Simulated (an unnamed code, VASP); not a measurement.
## CaS (Oldhamite): VASP beside the unnamed code

Aim: how closely do two programs agree when they are given the same cell, functional and k mesh?

Main program and level: unnamed code; plane waves, with VASP 6.6.1 beside it; single point at PBEsol.

The database entry behind the starting cell differs from later determinations by our own check (0.1 to 0.3 % short, probably kX units), so it need not match the best structure at ambient conditions.

## (1) Set-up

Symmetry: Fm-3m, No. 225, cubic system. The conventional cell has a = 5.686 Å, b = 5.686 Å, c = 5.686 Å, α = 90.00°, β = 90.00°, γ = 90.00°. Nearest to Ca lie 6 S at 2.84 Å. Nearest to S lie 6 Ca at 2.84 Å. Farther neighbours and most contacts between anions are not listed.

As a file:

```cif
data_structure
_symmetry_space_group_name_H-M 'P 1'
_symmetry_Int_Tables_number 1
_cell_length_a 4.0206
_cell_length_b 4.0206
_cell_length_c 4.0206
_cell_angle_alpha 60.000
_cell_angle_beta 60.000
_cell_angle_gamma 60.000
_cell_volume 45.96
loop_
_atom_site_label
_atom_site_type_symbol
_atom_site_fract_x
_atom_site_fract_y
_atom_site_fract_z
_atom_site_occupancy
Ca1 Ca 0.00000 0.00000 0.00000 1
S2 S 0.50000 0.50000 0.50000 1
```

## (2) VASP: single point, PBEsol

A single point gives forces, pressure and levels at one fixed geometry, so differences don't come from the geometry; what else differs is listed under the comparison.

Lines of VASP's logs that name or quote its potential files are left out.

Contents of INCAR:

```
SYSTEM = CaS
PREC = Accurate
ENCUT = 400
EDIFF = 1E-05
NELM = 100
ISMEAR = 0
SIGMA = 0.05
LREAL = .FALSE.
ALGO = Normal
GGA = PS
NBANDS = 14
LORBIT = 11
LWAVE = .FALSE.
LCHARG = .FALSE.
KPAR = 4
```

Contents of POSCAR:

```
CaS
1.0
    0.0000000000      2.8430000000      2.8430000000
    2.8430000000      0.0000000000      2.8430000000
    2.8430000000      2.8430000000      0.0000000000
Ca S
1 1
Direct
    0.0000000000      0.0000000000      0.0000000000
    0.5000000000      0.5000000000      0.5000000000
```

Contents of KPOINTS:

```
Automatic mesh
0
Gamma
6 6 6
0 0 0
```

The projector-augmented-wave data sets are Ca_sv and S (PBE family, release 64).

Launch:

```console
$ mpirun -np 4 vasp_std
```

Numbers of over 12 decimals in the logs are rounded to 6 here.

The log of the run:

```text
[banner, memory and clock lines left out]
running    4 mpi-ranks, on    1 nodes
 distrk:  each k-point on    1 cores,    4 groups
 distr:  one band on    1 cores,    1 groups

 POSCAR found type information on POSCAR CaS
 POSCAR found :  2 types and       2 ions
|                                                                             |
|               ----> ADVICE to this user running VASP <----                  |
|                                                                             |
|     You enforced a specific xc type in the INCAR file but a different       |
|     [... a line on the potential file left out ...]
|     I HOPE YOU KNOW WHAT YOU ARE DOING!                                     |
|                                                                             |

 LDA part: xc-table for (Slater+PW92), standard interpolation
 POSCAR, INCAR and KPOINTS ok, starting setup
 FFT: planning ... GRIDC
 FFT: planning ... GRID_SOFT
 FFT: planning ... GRID
 WAVECAR not read
 entering main loop
       N       E                     dE             d eps       ncg     rms          rms(c)
DAV:   1     0.904124258121E+02    0.90412E+02   -0.66037E+03   448   0.880E+02
DAV:   2    -0.689769010901E+01   -0.97310E+02   -0.93044E+02   550   0.230E+02
DAV:   3    -0.109227123351E+02   -0.40250E+01   -0.39990E+01   580   0.466E+01
DAV:   4    -0.111396332724E+02   -0.21692E+00   -0.21674E+00   690   0.963E+00
DAV:   5    -0.111410830163E+02   -0.14497E-02   -0.14497E-02   550   0.893E-01    0.486E+00
DAV:   6    -0.109222164211E+02    0.21887E+00   -0.39674E-01   526   0.330E+00    0.313E+00
DAV:   7    -0.109083448839E+02    0.13872E-01   -0.94469E-02   620   0.197E+00    0.145E+00
DAV:   8    -0.109098204755E+02   -0.14756E-02   -0.13095E-02   520   0.991E-01    0.161E-01
DAV:   9    -0.109096828758E+02    0.13760E-03   -0.89941E-04   572   0.260E-01    0.751E-02
DAV:  10    -0.109098115548E+02   -0.12868E-03   -0.18153E-04   634   0.981E-02    0.167E-02
DAV:  11    -0.109098207213E+02   -0.91665E-05   -0.27670E-05   500   0.541E-02
   1 F= -.10909821E+02 E0= -.10909821E+02  d E =-.898814E-11
```

From OUTCAR (step 2):

```text
ion  position               nearest neighbor table
   1  0.000  0.000  0.000-   2 2.84   2 2.84   2 2.84   2 2.84   2 2.84   2 2.84
   2  0.500  0.500  0.500-   1 2.84   1 2.84   1 2.84   1 2.84   1 2.84   1 2.84

  LATTYP: Found a face centered cubic cell.
 ALAT       =     5.6860000000

 Subroutine GETGRP returns: Found 48 space group operations
 (whereof 48 operations were pure point group operations)

The static configuration has the point symmetry O_h .

 Found     16 irreducible k-points:

   k-points           NKPTS =     16   k-points in BZ     NKDIM =     16   number of bands    NBANDS=     14

   dimension x,y,z NGX =    28 NGY =   28 NGZ =   28
   dimension x,y,z NGXF=    56 NGYF=   56 NGZF=   56

   ENCUT  =  400.0 eV  29.40 Ry    5.42 a.u.   6.56  6.56  6.56*2*pi/ulx,y,z

   NELECT =      16.0000    total number of electrons

 k-points in reciprocal lattice and weights: Automatic mesh
   0.00000000  0.00000000  0.00000000       0.005
   0.16666667  0.00000000  0.00000000       0.037
   0.33333333  0.00000000  0.00000000       0.037
   0.50000000  0.00000000  0.00000000       0.019
   0.16666667  0.16666667  0.00000000       0.028
   0.33333333  0.16666667  0.00000000       0.111
   0.50000000  0.16666667  0.00000000       0.111
  -0.33333333  0.16666667  0.00000000       0.111
  -0.16666667  0.16666667  0.00000000       0.056
[...]
-0.33333333  0.33333333  0.16666667       0.111
  -0.33333333  0.50000000  0.16666667       0.056

 average (electrostatic) potential at core
       1 -45.0833       2 -86.8786

 E-fermi :   2.8928

 k-point     1 :       0.0000    0.0000    0.0000
  band No.  band energies     occupation
    ...
      4     -17.3584      2.00000
      5      -8.6631      2.00000
      6       2.6831      2.00000
      7       2.6831      2.00000
      8       2.6831      2.00000
      9       6.6802      0.00000
     10       6.7686      0.00000
     11       6.7686      0.00000
     12       6.7686      0.00000
     13       7.4017      0.00000
    ...

 k-point     2 :       0.1667    0.0000    0.0000
  band No.  band energies     occupation
    ...
      4     -17.3619      2.00000
      5      -8.4706      2.00000
      6       1.6026      2.00000
      7       2.3040      2.00000
      8       2.3040      2.00000
      9       6.7554      0.00000
     10       7.1672      0.00000
     11       7.1672      0.00000
     12       7.9514      0.00000
     13       8.1169      0.00000
    ...

 k-point     3 :       0.3333    0.0000    0.0000
  band No.  band energies     occupation
    ...
      4     -17.3689      2.00000
      5      -8.0527      2.00000
      6       0.1234      2.00000
      7       1.7296      2.00000
      8       1.7296      2.00000
      9       7.1023      0.00000
     10       8.1193      0.00000
     11       8.1193      0.00000
     12       9.2768      0.00000
     13       9.6537      0.00000
    ...

  Total       -0.4023539     -0.4023539     -0.4023539      0.0000000      0.0000000     -0.0000000
  in kB      -14.0267874    -14.0267874    -14.0267874      0.0000000      0.0000000     -0.0000000
  external PRESSURE =     -14.0267874 kB  Pullay stress =       0.0000000 kB

  energy-cutoff  :      400.00
  volume of cell :       45.96
      direct lattice vectors                 reciprocal lattice vectors
     0.000000000  2.843000000  2.843000000    -0.175870559  0.175870559  0.175870559
     2.843000000  0.000000000  2.843000000     0.175870559 -0.175870559  0.175870559
     2.843000000  2.843000000  0.000000000     0.175870559  0.175870559 -0.175870559

 POSITION                                       TOTAL-FORCE (eV/Angst)
 -----------------------------------------------------------------------------------
      0.00000      0.00000      0.00000         0.000000      0.000000      0.000000
      2.84300      2.84300      2.84300        -0.000000     -0.000000     -0.000000
 -----------------------------------------------------------------------------------
    total drift:                                0.000000      0.000000      0.000000

  FREE ENERGIE OF THE ION-ELECTRON SYSTEM (eV)
  ---------------------------------------------------
  free  energy   TOTEN  =       -10.9098207213 eV

  energy  without entropy=      -10.9098207213  energy(sigma->0) =      -10.90982072

 total charge
# of ion       s       p       d       tot
------------------------------------------
    1        2.033   5.855   0.247   8.134
    2        1.309   2.448   0.000   3.757
--------------------------------------------------
tot          3.342   8.303   0.247  11.891

[... 3 further parts left out ...]
```

The run ends at a pressure of -1.40 GPa.

## (3) the unnamed code: single point, PBEsol

The unnamed code runs on its default PAW (the set named soft_2) files.

The same cell, functional, mesh and smearing now go to the unnamed code, which takes its cutoff from its data sets.

Contents of input.yaml:

```yaml
crystal:
  lattice:
    - [0.0, 2.843, 2.843]
    - [2.843, 0.0, 2.843]
    - [2.843, 2.843, 0.0]
  atoms:
    - { symbol: Ca, position: [0.0, 0.0, 0.0] }
    - { symbol: S, position: [0.5, 0.5, 0.5] }
hamiltonian:
  xc: pbesol
  pseudopotentials: { kind: paw }
kpoints:
  mp_grid: { grid: [6, 6, 6] }
scf:
  occupations: { method: gaussian, width: 0.05 }
  n_extra_bands: 4
output:
  forces: true
  stress: true
  eigenvalues: true
```

Launch:

```console
$ dft run input.yaml --threads 2 --pin off --max-ram 4608MiB --backend cpu --events-out ev --progress --plain --runs-dir out
```

The log of the run:

```text
scf.n_extra_bands = 4 over 8 filled bands (N_el = 16.0): the run solves 12 bands
Engine: dft, aarch64-unknown-linux-gnu
Pseudopotentials: kind: paw
Pseudopotential: Ca, paw, valence charge 10, recommended cutoff 420 eV (normal), Ca.paw
Pseudopotential: S, paw, valence charge 6, recommended cutoff 420 eV (normal), S.paw
Functional definition: PBEsol
  exchange = pbesol_x
  correlation = pbesol_c
Crystal: 2 atoms, lattice volume = 45.958 Å³
Basis set: ecut = 420 eV, 893 PW (Γ), exchange–correlation on 54×54×54 points (8 copies of the dense FFT grid, shifted against one another)
Bands: 12, of which v1, the nominal top of the filled ones, is band 8 counted from 1 (7 counted from 0)
Symmetry: 48 space group operations
Space group: Fm-3m (ITA 225), of the structure as read, at distance tolerance 3.6e-5 Å
k-points: 16 of 216
Non-local potential: Ca, projectors of the file, l = 0: 3, l = 1: 2, l = 2: 2
Non-local potential: S, projectors of the file, l = 0: 2, l = 1: 2, l = 2: 2
PAW form: soft (Blöchl's): semilocal exchange-correlation on the pseudo side does not see the compensation charge
PAW frozen core: Ca, regenerated for the run's functional, and the local potential with it (the file was generated under x = pbe(κ = 0.804, μ = 0.219515), c = pbe(β = 0.066725))
PAW frozen core: S, regenerated for the run's functional, and the local potential with it (the file was generated under x = pbe(κ = 0.804, μ = 0.219515), c = pbe(β = 0.066725))
PAW one-centre angular grid: Ca, 110 points (default); XC on 64 Gauss nodes
PAW one-centre angular grid: S, 110 points (default); XC on 64 Gauss nodes
Initial density: superposition of atomic densities (neutral atoms: chi_scale 0, normalization atom), corrected by the library's trained network
Initial wavefunctions: pseudopotential atomic-orbital guess
Functional: x = pbesol(κ = 0.804, μ = 0.123457), c = pbesol(β = 0.046)
SCF iter   1: F=—  HF=-2683.050700 eV  |F-HF|=—  |Δ(HF+E_count)|=         —  Δρ=4.19e-3  dr2=1.31e-2  ethr=1.77e-3  ⟨swp⟩=6.8  Hψ=1310  notcnv=0
preconditioner: auto → none  [insulator: Δε(μ)=2.141 eV  Ē_g=16.198 eV  σ=0.050 eV  W_gap=1.00  n_scr=14 (ndim 8)  ℏωp=20.5 eV  f_vac=0.000  D(μ)=0.00/eV (n_scr^D=0)  ε∞_Penn≈2.6]
SCF iter   2: F=—  HF=-2683.046693 eV  |F-HF|=—  |Δ(HF+E_count)|=   4.01e-3  Δρ=1.25e-3  dr2=5.06e-4  ethr=8.19e-5  ⟨swp⟩=2.1  Hψ=428  notcnv=0
SCF iter   3: F=—  HF=-2683.046606 eV  |F-HF|=—  |Δ(HF+E_count)|=   8.64e-5  Δρ=5.18e-4  dr2=9.49e-5  ethr=3.16e-6  ⟨swp⟩=2.4  Hψ=303  notcnv=0
SCF iter   4: F=—  HF=-2683.046633 eV  |F-HF|=—  |Δ(HF+E_count)|=   2.71e-5  Δρ=1.61e-4  dr2=6.38e-6  ethr=5.93e-7  ⟨swp⟩=1.9  Hψ=217  notcnv=0
iter 5 did not close the SCF: its close was put off for the readings that it lacked (scf_convergence_deferred on its scf_iter line)
SCF iter   5: F=-2683.046635 eV  HF=-2683.046635 eV  |F-HF|=2.65e-8  |Δ(HF+E_count)|=   1.83e-6  Δρ=1.17e-5  dr2=5.03e-8  ethr=3.99e-8  ⟨swp⟩=2.5  Hψ=276  notcnv=0
SCF iter   6: F=-2683.046635 eV  HF=-2683.046635 eV  |F-HF|=3.09e-10  |Δ(HF+E_count)|=   3.90e-8  Δρ=1.72e-6  dr2=1.00e-9  ethr=3.14e-10  ⟨swp⟩=2.3  Hψ=669  notcnv=0
SCF 1 converged in 6 iterations: F = -2683.046635 eV  dr2 = 1.00e-9
  greatest PAW one-centre occupation: 0.995 electrons in one spin orbital (limit 2), on the Ca atom at site 0 (counted from 0), in its partial waves of l = 0
SCF converged after 6 iterations
Free energy (F): -2683.046635 eV
Harris-Foulkes:  -2683.046635 eV  (|F-HF|=3.09e-10)
Internal energy: -2683.046635 eV  (E = F + TS)
E sigma→0 (E₀):  -2683.046635 eV
Fermi energy:    7.049631 eV
--- Per-component energies (eV) ---
  E_band       = -134.170535
  E_kinetic    = 385.699621
  E_local      = -821.382085  (includes V_loc(G=0)·N_el)
  E_nonlocal   = 92.836200
  E_hartree    = 268.872600
  E_xc         = -233.145091
  E_vxc        = -259.279085  (∫ρ·V_xc dr)
  E_paw        = -1420.974529  (= ΣΔE_a)
  E_vpaw       = -69.790227  (= ΣTr[D̂ρ^β])
  E_aug_tail   = -0.000004  (compensation charges beyond the density's cutoff)
  E_ewald      = -955.134092
  E_core_change = 0.180744  (= ΣΔE_core)
  E_smearing   = -0.000000  (= −TS)
  E_closure    = -0.000000  (closes the sum)
  Σ components = -2683.046635   (vs F -2683.046635, Δ=0.00e0)
--- Forces (eV/Å), atoms counted from 1 ---
  atom   1  Ca    -0.00000000     0.00000000     0.00000000
  atom   2  S      0.00000000     0.00000000    -0.00000000
  max |Σ_I F_I| component: 3.55e-30 eV/Å
--- Stress (GPa, compression-positive) ---
       -1.622427      -0.000000      -0.000000
        0.000000      -1.622427       0.000000
        0.000000       0.000000      -1.622427
  P = ⅓ Tr σ = -1.6224 GPa (-16.224 kbar)
--- Band table (eV; the first three rows and the last of 16) ---
  k-point 0: bands = [... 4 lower, -5.4034, 5.9360, 5.9360, 5.9360, 9.9386, 10.0213, 10.0213, 10.0213]
  k-point 1: bands = [... 4 lower, -5.2121, 4.8581, 5.5595, 5.5595, 10.0081, 10.4185, 10.4185, 11.2080]
  k-point 2: bands = [... 4 lower, -4.7967, 3.3819, 4.9883, 4.9883, 10.3517, 11.3695, 11.3695, 12.5307]
  k-point 15: bands = [... 4 lower, -4.6718, 3.8241, 4.4912, 4.5224, 9.5113, 11.7894, 11.8034, 12.4526]
```

The job ended after 0.42 s (2 threads of Arm Neoverse V2, shared host; peak memory 0.27 GiB; 0.73 s of CPU time).

The column dr2 measures how far the density is from self-consistency, as an energy; F and HF (Harris–Foulkes) agree once it is small.

The run ends at a pressure of -1.62 GPa.

## (4) Differences

Known differences besides the potentials themselves: the cutoff is 420 eV in the unnamed code and 400 eV in VASP; the unnamed code makes its cores anew for this functional, VASP keeps those of its PBE data sets; VASP leaves aspherical gradient terms in its spheres out (LASPH is not set), the unnamed code keeps them. Total energies have different zeros and are not compared.

Both answers:

```tsv
quantity	unnamed code	VASP	difference
pressure (GPa)	-1.62	-1.40	-0.22
gap on the k mesh (eV)	2.227	2.222	+0.005
```

A gap on the mesh is an upper bound, since the band edges may lie between its points.

## (5) Results

```json
{
 "difference in gap on the k mesh (single point, PBEsol)": "0.0051 eV"
}
```

**Reading.** The difference in gap on the k mesh is 0.0051 eV (single point, PBEsol), within the 0.08 eV picked in this series as the mark of a large difference. Such differences can come from data sets, numerical settings and the points named under the comparisons, not from the functional's error against experiment.

[Lines on the potential files, build, host, timing and source positions are cut from VASP's logs without a mark.]

[Logs are printed without paths, hosts, clocks, repeated set-up lines and the standing remarks that a program may print on its own settings, such as how far it seeks lower states.]

[Hosts, paths, dates, database ids (printed as entryN), source tags and the programs' standing remarks are cut or masked in the printed files.]
